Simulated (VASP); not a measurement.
## NbN: energy above the fitted minimum against volume, fitted and tested on a withheld row

System: NbN, 2 Nb and 2 N in the cell, space group P6_3/mmc. From the study “NbN with LDA: from relaxation to properties”.

Method: Birch-Murnaghan fit, LDA; plane waves and PAW (VASP 6.6.1). Spin-orbit coupling is left out; it would split some degenerate bands. The k-sampling is coarse for a metal, so the Fermi level, pressures and the shape of the cell carry errors. Modes at Γ alone can't show that the crystal is stable at other wave vectors. No search among competing phases was made, and a listed structure need not be the one stable at ambient conditions. All values are for a static lattice at zero temperature.

Computed values, one withheld:

```
volume (Å³/atom)  energy above the fitted minimum (eV/atom)
          9.6466                                          ?
          9.8519                                    0.02021
          10.057                                    0.00499
          10.262                                    0.00000
          10.468                                    0.00422
          10.673                                    0.01672
          10.878                                    0.03667
```

**Question.** Fit the rows given and predict the energy above the fitted minimum at volume = 9.6466 Å³/atom.

**Law.** Energy against volume follows the Birch–Murnaghan form, which is a polynomial in the Eulerian strain: third order, a cubic in t = (V/10.262)^(−2/3) − 1. In symbols, E = c0 + c1 t + c2 t² + c3 t³, with energy above the fitted minimum in eV/atom.

**Fit.** Least squares on 6 rows gives c0 = -5.6647e-6, c1 = 0.0184964, c2 = 25.8499 and c3 = 3.22518.

```
volume (Å³/atom)          t  computed        fit  computed − fit
          9.8519   0.027562   0.02021   0.020209        0.000001
          10.057   0.013543   0.00499   0.004994       -0.000004
          10.262          0   0.00000  -0.000006        0.000006
          10.468  -0.013163   0.00422   0.004222       -0.000002
          10.673   -0.02584   0.01672   0.016721       -0.000001
          10.878  -0.038118   0.03667   0.036669        0.000001
```

The slope vanishes at t = -3.58e-4, so the minimum lies at V = 10.262 × (1 + t)^(−3/2) = 10.27 Å³/atom. There B = V d²E/dV² = (4/9)(1 + t)² (d²E/dt²) / V = 358 GPa.

**Prediction.** At volume = 9.6466 Å³/atom, t = 0.04209, so the law predicts 0.046808 eV/atom. The computed value is 0.04682 eV/atom, 0.000012 above the prediction. The row lies beyond the fitted rows, so this is an extrapolation. The miss is 3.9 times the rms residual of the fit, 0.000003.

Measured cost of this study's runs, whether or not they are used above (VASP, LDA, NbN, 4 atoms, cutoff 520 eV), all on 4 MPI ranks of AMD EPYC 7R43 (Zen 3), shared host:

| run | k-mesh | runs | wall time |
| --- | --- | --- | --- |
| cell relaxation | 7×7×4 | 1 | 51 s |
| cell relaxation | 8×8×4 | 1 | 19 s |
| SCF | 8×8×4 | 13 | 9.6 to 12 s each |
| SCF and bands | 8×8×4 | 1 | 47 s |
| SCF and DOS | 11×11×5 | 1 | 25 s |
| DFPT phonons | 15×15×7 | 1 | 18 min |

[Lines on the potential files, build, host, timing and source positions are cut from VASP's logs without a mark.]

[Logs are printed without paths, hosts, clocks, repeated set-up lines and the standing remarks that a program may print on its own settings, such as how far it seeks lower states.]

[Hosts, paths, dates, database ids (printed as entryN), source tags and the programs' standing remarks are cut or masked in the printed files.]

[A measured line is paired with the nearest computed mode of its activity, which favours agreement.]

[In band tables of VASP the shares of atoms and orbitals are scaled to a sum of 1 inside the atoms' spheres.]
